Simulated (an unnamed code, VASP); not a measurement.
# Al36Ga13N48 (start site: Ga_i (6-fold void)): VASP beside the unnamed code

Wanted: the spread between two codes on one cell, functional and k mesh. Of the first pair: The structure shown is the start of the unnamed-code relaxation below; VASP solves that cell, so the two are compared at the walk's first step.

Calculated with the unnamed code; plane waves, with VASP 6.6.1 beside it; PBEsol.

## 1. The starting structure

The cell holds 97 atoms: 36 Al, 13 Ga and 48 N. Cell: a = 10.087 Å, b = 9.390 Å, c = 10.836 Å, α = 90.0°, β = 90.0°, γ = 90.0°. It derives from Al3GaN4 (Al3GaN4 (Pm)). Nearest the centre at fractional (0.404, 0.167, 0.250): Ga49 at 0.05 Å, Al21 at 2.02 Å, N53 at 2.04 Å, Al20 at 2.05 Å, N61 at 2.05 Å, N52 at 2.06 Å, Al27 at 2.10 Å, N82 at 2.35 Å. The cell carries charge +3.

## 2. The unnamed code: relaxation, PBEsol

The unnamed code runs on its default PAW (the set named soft_2) files.

The two programs are compared at the cell with which this relaxation starts, whose forces are those of its first step.

File input.yaml:

```yaml
crystal:
  lattice:
    - [10.08692036, 0.0, 0.00025278]
    - [0.0, 9.39015678, 0.0]
    - [-0.00644816, 0.0, 10.83601904]
  atoms:
    - { symbol: Al, position: [0.25011429, 0.16666667, 0.08366547] }
    - { symbol: Al, position: [0.00045975, 0.16666667, 0.41740262] }
    - { symbol: Al, position: [0.00054363, 0.0, 0.16584607] }
    - { symbol: Ga, position: [0.24970976, 0.0, 0.33310101] }
    - { symbol: "N", position: [0.05558729, 0.0, 0.33316331] }
    - { symbol: "N", position: [0.06122767, 0.16666667, 0.08357752] }
    - { symbol: "N", position: [0.31256195, 0.16666667, 0.42009678] }
    - { symbol: "N", position: [0.31159516, 0.0, 0.16314772] }
    - { symbol: Al, position: [0.25011429, 0.16666667, 0.58366547] }
    - { symbol: Al, position: [0.00045975, 0.16666667, 0.91740262] }
    - { symbol: Al, position: [0.00054363, 0.0, 0.66584607] }
    - { symbol: Ga, position: [0.24970976, 0.0, 0.83310101] }
    - { symbol: "N", position: [0.05558729, 0.0, 0.83316331] }
    - { symbol: "N", position: [0.06122767, 0.16666667, 0.58357752] }
    - { symbol: "N", position: [0.31256195, 0.16666667, 0.92009678] }
    - { symbol: "N", position: [0.31159516, 0.0, 0.66314772] }
    - { symbol: Al, position: [0.25011429, 0.5, 0.08366547] }
    - { symbol: Al, position: [0.00045975, 0.5, 0.41740262] }
    - { symbol: Al, position: [0.00054363, 0.33333333, 0.16584607] }
    - { symbol: Ga, position: [0.24970976, 0.33333333, 0.33310101] }
    - { symbol: "N", position: [0.05558729, 0.33333333, 0.33316331] }
    - { symbol: "N", position: [0.06122767, 0.5, 0.08357752] }
    - { symbol: "N", position: [0.31256195, 0.5, 0.42009678] }
    - { symbol: "N", position: [0.31159516, 0.33333333, 0.16314772] }
    - { symbol: Al, position: [0.25011429, 0.5, 0.58366547] }
    - { symbol: Al, position: [0.00045975, 0.5, 0.91740262] }
    - { symbol: Al, position: [0.00054363, 0.33333333, 0.66584607] }
    - { symbol: Ga, position: [0.24970976, 0.33333333, 0.83310101] }
    - { symbol: "N", position: [0.05558729, 0.33333333, 0.83316331] }
    - { symbol: "N", position: [0.06122767, 0.5, 0.58357752] }
    - { symbol: "N", position: [0.31256195, 0.5, 0.92009678] }
    - { symbol: "N", position: [0.31159516, 0.33333333, 0.66314772] }
    - { symbol: Al, position: [0.25011429, 0.83333333, 0.08366547] }
    - { symbol: Al, position: [0.00045975, 0.83333333, 0.41740262] }
    - { symbol: Al, position: [0.00054363, 0.66666667, 0.16584607] }
    - { symbol: Ga, position: [0.24970976, 0.66666667, 0.33310101] }
    - { symbol: "N", position: [0.05558729, 0.66666667, 0.33316331] }
    - { symbol: "N", position: [0.06122767, 0.83333333, 0.08357752] }
    - { symbol: "N", position: [0.31256195, 0.83333333, 0.42009678] }
    - { symbol: "N", position: [0.31159516, 0.66666667, 0.16314772] }
    - { symbol: Al, position: [0.25011429, 0.83333333, 0.58366547] }
    - { symbol: Al, position: [0.00045975, 0.83333333, 0.91740262] }
    - { symbol: Al, position: [0.00054363, 0.66666667, 0.66584607] }
    - { symbol: Ga, position: [0.24970976, 0.66666667, 0.83310101] }
    - { symbol: "N", position: [0.05558729, 0.66666667, 0.83316331] }
    - { symbol: "N", position: [0.06122767, 0.83333333, 0.58357752] }
    - { symbol: "N", position: [0.31256195, 0.83333333, 0.92009678] }
    - { symbol: "N", position: [0.31159516, 0.66666667, 0.66314772] }
    - { symbol: Al, position: [0.75011429, 0.16666667, 0.08366547] }
    - { symbol: Al, position: [0.50045975, 0.16666667, 0.41740262] }
    - { symbol: Al, position: [0.50054363, 0.0, 0.16584607] }
    - { symbol: Ga, position: [0.74970976, 0.0, 0.33310101] }
    - { symbol: "N", position: [0.55558729, 0.0, 0.33316331] }
    - { symbol: "N", position: [0.56122767, 0.16666667, 0.08357752] }
    - { symbol: "N", position: [0.81256195, 0.16666667, 0.42009678] }
    - { symbol: "N", position: [0.81159516, 0.0, 0.16314772] }
    - { symbol: Al, position: [0.75011429, 0.16666667, 0.58366547] }
    - { symbol: Al, position: [0.50045975, 0.16666667, 0.91740262] }
    - { symbol: Al, position: [0.50054363, 0.0, 0.66584607] }
    - { symbol: Ga, position: [0.74970976, 0.0, 0.83310101] }
    - { symbol: "N", position: [0.55558729, 0.0, 0.83316331] }
    - { symbol: "N", position: [0.56122767, 0.16666667, 0.58357752] }
    - { symbol: "N", position: [0.81256195, 0.16666667, 0.92009678] }
    - { symbol: "N", position: [0.81159516, 0.0, 0.66314772] }
    - { symbol: Al, position: [0.75011429, 0.5, 0.08366547] }
    - { symbol: Al, position: [0.50045975, 0.5, 0.41740262] }
    - { symbol: Al, position: [0.50054363, 0.33333333, 0.16584607] }
    - { symbol: Ga, position: [0.74970976, 0.33333333, 0.33310101] }
    - { symbol: "N", position: [0.55558729, 0.33333333, 0.33316331] }
    - { symbol: "N", position: [0.56122767, 0.5, 0.08357752] }
    - { symbol: "N", position: [0.81256195, 0.5, 0.42009678] }
    - { symbol: "N", position: [0.81159516, 0.33333333, 0.16314772] }
    - { symbol: Al, position: [0.75011429, 0.5, 0.58366547] }
    - { symbol: Al, position: [0.50045975, 0.5, 0.91740262] }
    - { symbol: Al, position: [0.50054363, 0.33333333, 0.66584607] }
    - { symbol: Ga, position: [0.74970976, 0.33333333, 0.83310101] }
    - { symbol: "N", position: [0.55558729, 0.33333333, 0.83316331] }
    - { symbol: "N", position: [0.56122767, 0.5, 0.58357752] }
    - { symbol: "N", position: [0.81256195, 0.5, 0.92009678] }
    - { symbol: "N", position: [0.81159516, 0.33333333, 0.66314772] }
    - { symbol: Al, position: [0.75011429, 0.83333333, 0.08366547] }
    - { symbol: Al, position: [0.50045975, 0.83333333, 0.41740262] }
    - { symbol: Al, position: [0.50054363, 0.66666667, 0.16584607] }
    - { symbol: Ga, position: [0.74970976, 0.66666667, 0.33310101] }
    - { symbol: "N", position: [0.55558729, 0.66666667, 0.33316331] }
    - { symbol: "N", position: [0.56122767, 0.83333333, 0.08357752] }
    - { symbol: "N", position: [0.81256195, 0.83333333, 0.42009678] }
    - { symbol: "N", position: [0.81159516, 0.66666667, 0.16314772] }
    - { symbol: Al, position: [0.75011429, 0.83333333, 0.58366547] }
    - { symbol: Al, position: [0.50045975, 0.83333333, 0.91740262] }
    - { symbol: Al, position: [0.50054363, 0.66666667, 0.66584607] }
    - { symbol: Ga, position: [0.74970976, 0.66666667, 0.83310101] }
    - { symbol: "N", position: [0.55558729, 0.66666667, 0.83316331] }
    - { symbol: "N", position: [0.56122767, 0.83333333, 0.58357752] }
    - { symbol: "N", position: [0.81256195, 0.83333333, 0.92009678] }
    - { symbol: "N", position: [0.81159516, 0.66666667, 0.66314772] }
    - { symbol: Ga, position: [0.404496, 0.166667, 0.25014] }
  host:
    repeats: [2, 3, 2]
    atoms:
      - { symbol: Al, position: [0.50022857, 0.5, 0.16733093] }
      - { symbol: Al, position: [0.00091951, 0.5, 0.83480524] }
      # ... 6 more atoms of the perfect host
total_charge: 3
basis:
  ecutwfc: 420
  xc_grid: 2
hamiltonian:
  xc: pbesol
kpoints:
  mp_grid: { grid: [1, 1, 1], shift: [0.25, 0.25, 0.25] }
scf:
  occupations: { method: fixed }
  max_iter: 80
output:
  forces: true
  charged_corrections:
    epsilon: [4.99, 4.79, 4.8]
    static_epsilon: [9.98, 8.63, 8.67]
    defect_position: [0.404496, 0.166667, 0.25014]
relax:
  f_tol: 0.02
  max_steps: 80
  random_displacement: { amplitude: 0.05, seed: 1192 }
checkpoint:
  write: "../qp3.relax.run"
  compress: false
  write_wavefunctions: true
  write_every: 100000
```

On the command line:

```
> dft run input.yaml --threads 4 --pin off --max-ram 14131MiB --backend cpu --events-out ev --progress --plain --runs-dir out
```

Numbers of over 12 decimals in the logs are rounded to 6 here.

What it wrote:

```text
Engine: dft, aarch64-unknown-linux-gnu
Pseudopotentials: kind: paw
Pseudopotential: Al, paw, valence charge 3, recommended cutoff 420 eV (normal), Al.paw
Pseudopotential: Ga, paw, valence charge 13, recommended cutoff 420 eV (normal), Ga.paw
Pseudopotential: N, paw, valence charge 5, recommended cutoff 420 eV (normal), N.paw
Functional definition: PBEsol
  exchange = pbesol_x
  correlation = pbesol_c
Crystal: 97 atoms, lattice volume = 1026.364 Å³
Basis set: ecut = 420 eV, 20007 PW (Γ), exchange–correlation on 144×128×150 points (8 copies of the dense FFT grid, shifted against one another)
Bands: 354, of which v1, the nominal top of the filled ones, is band 257 counted from 1 (256 counted from 0)
Symmetry: 1 space group operations
k-points: 1
Non-local potential: Al, projectors of the file, l = 0: 2, l = 1: 2, l = 2: 1
Non-local potential: Ga, projectors of the file, l = 0: 2, l = 1: 2, l = 2: 3, l = 3: 1
Non-local potential: N, projectors of the file, l = 0: 2, l = 1: 2, l = 2: 1
PAW form: soft (Blöchl's): semilocal exchange-correlation on the pseudo side does not see the compensation charge
PAW frozen core: Al, regenerated for the run's functional, and the local potential with it (the file was generated under x = pbe(κ = 0.804, μ = 0.219515), c = pbe(β = 0.066725))
PAW frozen core: Ga, regenerated for the run's functional, and the local potential with it (the file was generated under x = pbe(κ = 0.804, μ = 0.219515), c = pbe(β = 0.066725))
PAW frozen core: N, regenerated for the run's functional, and the local potential with it (the file was generated under x = pbe(κ = 0.804, μ = 0.219515), c = pbe(β = 0.066725))
PAW one-centre angular grid: Al, 110 points (default); XC on 64 Gauss nodes
PAW one-centre angular grid: Ga, 590 points (default); XC on 64 Gauss nodes
PAW one-centre angular grid: N, 110 points (default); XC on 64 Gauss nodes
Initial density: superposition of atomic densities (neutral atoms scaled as one to the charged cell's electrons: chi_scale 0, normalization atom), corrected by the library's trained network
Initial wavefunctions: pseudopotential atomic-orbital guess
Functional: x = pbesol(κ = 0.804, μ = 0.123457), c = pbesol(β = 0.046)
SCF iter   1: F=—  HF=-85847.819873 eV  |F-HF|=—  |Δ(HF+E_count)|=         —  Δρ=1.63e-2  dr2=3.88e0  ethr=1.77e-3  ⟨swp⟩=4.0  Hψ=1105  notcnv=0  defer=95
preconditioner: auto → Resta (q_TF=auto, 2.431 Å⁻¹)  ε∞=4.0  [insulator: Δε(μ)=1.425 eV  Ē_g=15.080 eV  n_scr=252 (ndim 8)  ℏωp=26.3 eV  f_vac=0.000  ε∞_Penn≈4.0]
SCF iter   2: F=—  HF=-85846.689783 eV  |F-HF|=—  |Δ(HF+E_count)|=    1.13e0  Δρ=5.79e-3  dr2=5.52e-1  ethr=7.55e-4  ⟨swp⟩=3.0  Hψ=604  notcnv=0  defer=95
SCF iter   3: F=—  HF=-85846.465533 eV  |F-HF|=—  |Δ(HF+E_count)|=   2.24e-1  Δρ=2.58e-3  dr2=9.96e-2  ethr=1.07e-4  ⟨swp⟩=3.0  Hψ=521  notcnv=0  defer=95
SCF iter   4: F=—  HF=-85846.433210 eV  |F-HF|=—  |Δ(HF+E_count)|=   3.23e-2  Δρ=9.38e-4  dr2=9.74e-3  ethr=1.94e-5  ⟨swp⟩=3.0  Hψ=622  notcnv=0  defer=95
SCF iter   5: F=—  HF=-85846.432592 eV  |F-HF|=—  |Δ(HF+E_count)|=   6.18e-4  Δρ=3.94e-4  dr2=1.48e-3  ethr=1.90e-6  ⟨swp⟩=2.0  Hψ=520  notcnv=0  defer=95
SCF iter   6: F=—  HF=-85846.431978 eV  |F-HF|=—  |Δ(HF+E_count)|=   6.13e-4  Δρ=1.23e-4  dr2=2.03e-4  ethr=2.88e-7  ⟨swp⟩=2.0  Hψ=520  notcnv=0  defer=95
SCF iter   7: F=—  HF=-85846.431937 eV  |F-HF|=—  |Δ(HF+E_count)|=   4.16e-5  Δρ=4.45e-5  dr2=2.21e-5  ethr=3.95e-8  ⟨swp⟩=2.0  Hψ=518  notcnv=0  defer=95
SCF iter   8: F=-85846.431935 eV  HF=-85846.431937 eV  |F-HF|=1.88e-6  |Δ(HF+E_count)|=   1.41e-7  Δρ=2.12e-5  dr2=4.73e-6  ethr=1.95e-9  ⟨swp⟩=4.0  Hψ=988  notcnv=0
SCF 1 converged in 8 iterations: F = -85846.431935 eV  dr2 = 4.73e-6
  greatest PAW one-centre occupation: 0.997 electrons in one spin orbital (limit 2), on the Ga atom at site 96 (counted from 0), in its partial waves of l = 2
relax step   1: F+E_penalty+E_count = -85846.43193502 eV  Δ(F+E_penalty+E_count) = +0.000e0 eV  max|allowed force component| = 9.075e0 eV/Å  Δτ_max = 0.0000 Å  (8 SCF iters, dr2 threshold 1.00e-5 eV, accepted)
Initial density: handed on by an earlier stage of this run
Initial wavefunctions: those handed on with the density
iter 1 solved again at ethr=2.14e-4 eV; its pass at ethr=3.10e-3 eV (dr2=1.10e0 eV) is discarded
SCF iter   1: F=—  HF=-85853.574062 eV  |F-HF|=—  |Δ(HF+E_count)|=         —  Δρ=1.32e-2  dr2=1.11e0  ethr=2.14e-4  ⟨swp⟩=1.0  Hψ=1154  notcnv=0  defer=92
preconditioner: auto → Resta (q_TF=auto, 2.431 Å⁻¹)  ε∞=4.2  [insulator: Δε(μ)=2.442 eV  Ē_g=14.774 eV  n_scr=252 (ndim 8)  ℏωp=26.3 eV  f_vac=0.000  ε∞_Penn≈4.2]
SCF iter   2: F=—  HF=-85853.284585 eV  |F-HF|=—  |Δ(HF+E_count)|=   2.89e-1  Δρ=6.24e-3  dr2=2.36e-1  ethr=2.14e-4  ⟨swp⟩=2.0  Hψ=496  notcnv=0  defer=95
[...]
--- Relaxed structure (6 steps of the walk, 6 accepted, 0 SCFs on fresh bases) ---
  F+E_penalty+E_count = -85854.91405314 eV   max|allowed force component| = 3.086e-3 eV/Å
  atoms:
    - { symbol: Al, position: [0.237950, 0.166562, 0.070950] }
    - { symbol: Al, position: [-0.00535181, 0.166641, 0.419823] }
    - { symbol: Al, position: [-0.00379777, -0.00111124, 0.164794] }
    - { symbol: Ga, position: [0.233947, -0.013589, 0.341832] }
    - { symbol: N, position: [0.047455, -0.000337469, 0.333747] }
    - { symbol: N, position: [0.055013, 0.166628, 0.083002] }
    - { symbol: N, position: [0.316138, 0.166688, 0.415743] }
    - { symbol: N, position: [0.315484, 0.00672374, 0.166429] }
    - { symbol: Al, position: [0.250044, 0.166570, 0.585857] }
    - { symbol: Al, position: [-0.00270437, 0.166644, 0.914192] }
    - { symbol: Al, position: [0.00152856, -0.00122975, 0.666222] }
    - { symbol: Ga, position: [0.249333, -0.0012739, 0.831356] }
    - { symbol: N, position: [0.056586, 0.000345958, 0.833135] }
    - { symbol: N, position: [0.061976, 0.166621, 0.582168] }
    - { symbol: N, position: [0.312446, 0.166660, 0.916982] }
    - { symbol: N, position: [0.312296, -0.000128411, 0.661798] }
    - { symbol: Al, position: [0.250756, 0.500974, 0.083036] }
    - { symbol: Al, position: [-0.00471124, 0.502625, 0.419733] }
    - { symbol: Al, position: [-0.00379544, 0.334366, 0.164794] }
    - { symbol: Ga, position: [0.233959, 0.346771, 0.341844] }
    - { symbol: N, position: [0.047458, 0.333601, 0.333741] }
    - { symbol: N, position: [0.063298, 0.498219, 0.084823] }
    - { symbol: N, position: [0.311660, 0.502424, 0.421954] }
    - { symbol: N, position: [0.315534, 0.326402, 0.166503] }
    - { symbol: Al, position: [0.249030, 0.501781, 0.586436] }
    - { symbol: Al, position: [0.00266996, 0.500068, 0.916535] }
    - { symbol: Al, position: [0.00151912, 0.334481, 0.666208] }
    - { symbol: Ga, position: [0.249323, 0.334430, 0.831320] }
    - { symbol: N, position: [0.056578, 0.332929, 0.833121] }
    - { symbol: N, position: [0.060913, 0.500335, 0.583255] }
    - { symbol: N, position: [0.314048, 0.498766, 0.921413] }
    - { symbol: N, position: [0.312308, 0.333303, 0.661772] }
    - { symbol: Al, position: [0.250719, 0.832164, 0.083033] }
    - { symbol: Al, position: [-0.00470295, 0.830663, 0.419741] }
    - { symbol: Al, position: [0.00299703, 0.666618, 0.166774] }
    - { symbol: Ga, position: [0.247129, 0.666584, 0.333907] }
    - { symbol: N, position: [0.054421, 0.666633, 0.334359] }
    - { symbol: N, position: [0.063263, 0.835016, 0.084819] }
    - { symbol: N, position: [0.311648, 0.830851, 0.421967] }
    - { symbol: N, position: [0.311964, 0.666589, 0.164339] }
    - { symbol: Al, position: [0.249024, 0.831383, 0.586446] }
    - { symbol: Al, position: [0.00266237, 0.833221, 0.916535] }
    - { symbol: Al, position: [0.000418404, 0.666630, 0.666734] }
    - { symbol: Ga, position: [0.250411, 0.666592, 0.834426] }
    - { symbol: N, position: [0.057700, 0.666643, 0.833583] }
    - { symbol: N, position: [0.060918, 0.832920, 0.583263] }
    - { symbol: N, position: [0.314056, 0.834521, 0.921449] }
    - { symbol: N, position: [0.312458, 0.666591, 0.664994] }
    - { symbol: Al, position: [0.752024, 0.166597, 0.082575] }
    - { symbol: Al, position: [0.521405, 0.166692, 0.437860] }
    - { symbol: Al, position: [0.520157, -0.016227, 0.155873] }
    - { symbol: Ga, position: [0.751429, -0.000468479, 0.333243] }
[...]
- { symbol: Al, position: [0.755041, 0.166582, 0.590811] }
    - { symbol: Al, position: [0.499455, 0.166654, 0.915997] }
    - { symbol: Al, position: [0.500560, -0.00306053, 0.670591] }
    - { symbol: Ga, position: [0.750485, -0.00159035, 0.833592] }
[...]
- { symbol: Ga, position: [0.751424, 0.333680, 0.333249] }
[...]
- { symbol: Al, position: [0.501352, 0.503106, 0.913644] }
    - { symbol: Al, position: [0.500573, 0.336311, 0.670581] }
    - { symbol: Ga, position: [0.750491, 0.334779, 0.833578] }
[...]
- { symbol: Al, position: [0.755888, 0.828581, 0.080755] }
    - { symbol: Al, position: [0.498767, 0.832679, 0.418199] }
    - { symbol: Al, position: [0.500335, 0.666619, 0.166043] }
    - { symbol: Ga, position: [0.748288, 0.666605, 0.332214] }
    - { symbol: N, position: [0.554021, 0.666633, 0.332405] }
    - { symbol: N, position: [0.566833, 0.823540, 0.078098] }
    - { symbol: N, position: [0.808089, 0.833346, 0.419837] }
    - { symbol: N, position: [0.815265, 0.666583, 0.164406] }
    - { symbol: Al, position: [0.749523, 0.833212, 0.584761] }
    - { symbol: Al, position: [0.501356, 0.830163, 0.913661] }
    - { symbol: Al, position: [0.501023, 0.666619, 0.664007] }
    - { symbol: Ga, position: [0.751830, 0.666597, 0.831513] }
    - { symbol: N, position: [0.557560, 0.666638, 0.829512] }
    - { symbol: N, position: [0.560541, 0.834916, 0.582475] }
    - { symbol: N, position: [0.815522, 0.832566, 0.918874] }
    - { symbol: N, position: [0.811865, 0.666603, 0.662003] }
    - { symbol: Ga, position: [0.397719, 0.166547, 0.254096] }
```

Elapsed: 2.1 min, on 4 threads of Arm Neoverse V1, shared host; peak memory 2.2 GiB.

[end of part 1 of 3]

[Lines on the potential files, build, host, timing and source positions are cut from VASP's logs without a mark.]

[Logs are printed without paths, hosts, clocks, repeated set-up lines and the standing remarks that a program may print on its own settings, such as how far it seeks lower states.]

[Hosts, paths, dates, database ids (printed as entryN), source tags and the programs' standing remarks are cut or masked in the printed files.]

[VASP runs that did not converge can be left out without a line of their own.]
